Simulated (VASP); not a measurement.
## Hf2Zr3 in VASP: convergence with SIGMA

Slab: Hf2Zr3, a slab with vacuum.

```
Zr Hf
1.0
     3.21883    0.00000    0.00000
    -1.60942    2.78759    0.00000
     0.00000    0.00000   25.20018
Zr Hf
3 2
Direct
  0.00000 0.00000 0.29762
  0.00000 0.00000 0.50000
  0.00000 0.00000 0.70238
  0.33333 0.66667 0.39881
  0.33333 0.66667 0.60119
```

| Item | Value |
| --- | --- |
| Program | VASP 6.6.1 |
| Task | single point |
| Functional | PBE |
| Potentials or basis | VASP PAW PBE potentials, release 64 (Zr_sv, Hf_pv) |
| Cutoff | 520 eV |
| k mesh | 10 × 10 × 1 |
| Occupations | fermi-dirac, width 0.3 eV |
| Spin | no spin polarisation |

These are the settings of the first run; the series varies SIGMA, with any setting tied to it.

Hardware: 1 thread of Intel(R) Xeon(R) Platinum 8375C CPU @ 2.90GHz (Ice Lake) (shared host).

Problem. The values tried are 0.3 eV, 0.2 eV, 0.15 eV, 0.1 eV, 0.05 eV, 0.02 eV, 0.01 eV, loosest first. From which on does the energy stay within 1 meV/atom of the tightest run that finished?

Solution. From 0.1 eV on.

| SIGMA | energy less the tightest run, at zero smearing (meV/atom) | largest force (eV/Å) | SCF cycles | CPU time (s) | peak memory (GiB) |
| --- | --- | --- | --- | --- | --- |
| 0.3 eV | -4.74 | 0.458 | 74 | 400 | 0.39 |
| 0.2 eV | -2.29 | 0.553 | 49 | 390 | 0.39 |
| 0.15 eV | -1.37 | 0.610 | 37 | 340 | 0.38 |
| 0.1 eV | -0.47 | 0.671 | 35 | 330 | 0.38 |
| 0.05 eV | -0.07 | 0.728 | 35 | 330 | 0.38 |
| 0.02 eV | -0.04 | 0.736 | 35 | 330 | 0.38 |
| 0.01 eV | 0.00 | 0.729 | 34 | 310 | 0.38 |

Not settled before the last step: the largest force (to 0.005 eV/Å). Narrower smearing needs a denser k mesh, so at a fixed mesh the narrowest width isn't the most accurate. The tightest run that finished is the yardstick and may itself not be fully converged.

Spin-orbit coupling is left out, which matters for the levels of Hf.
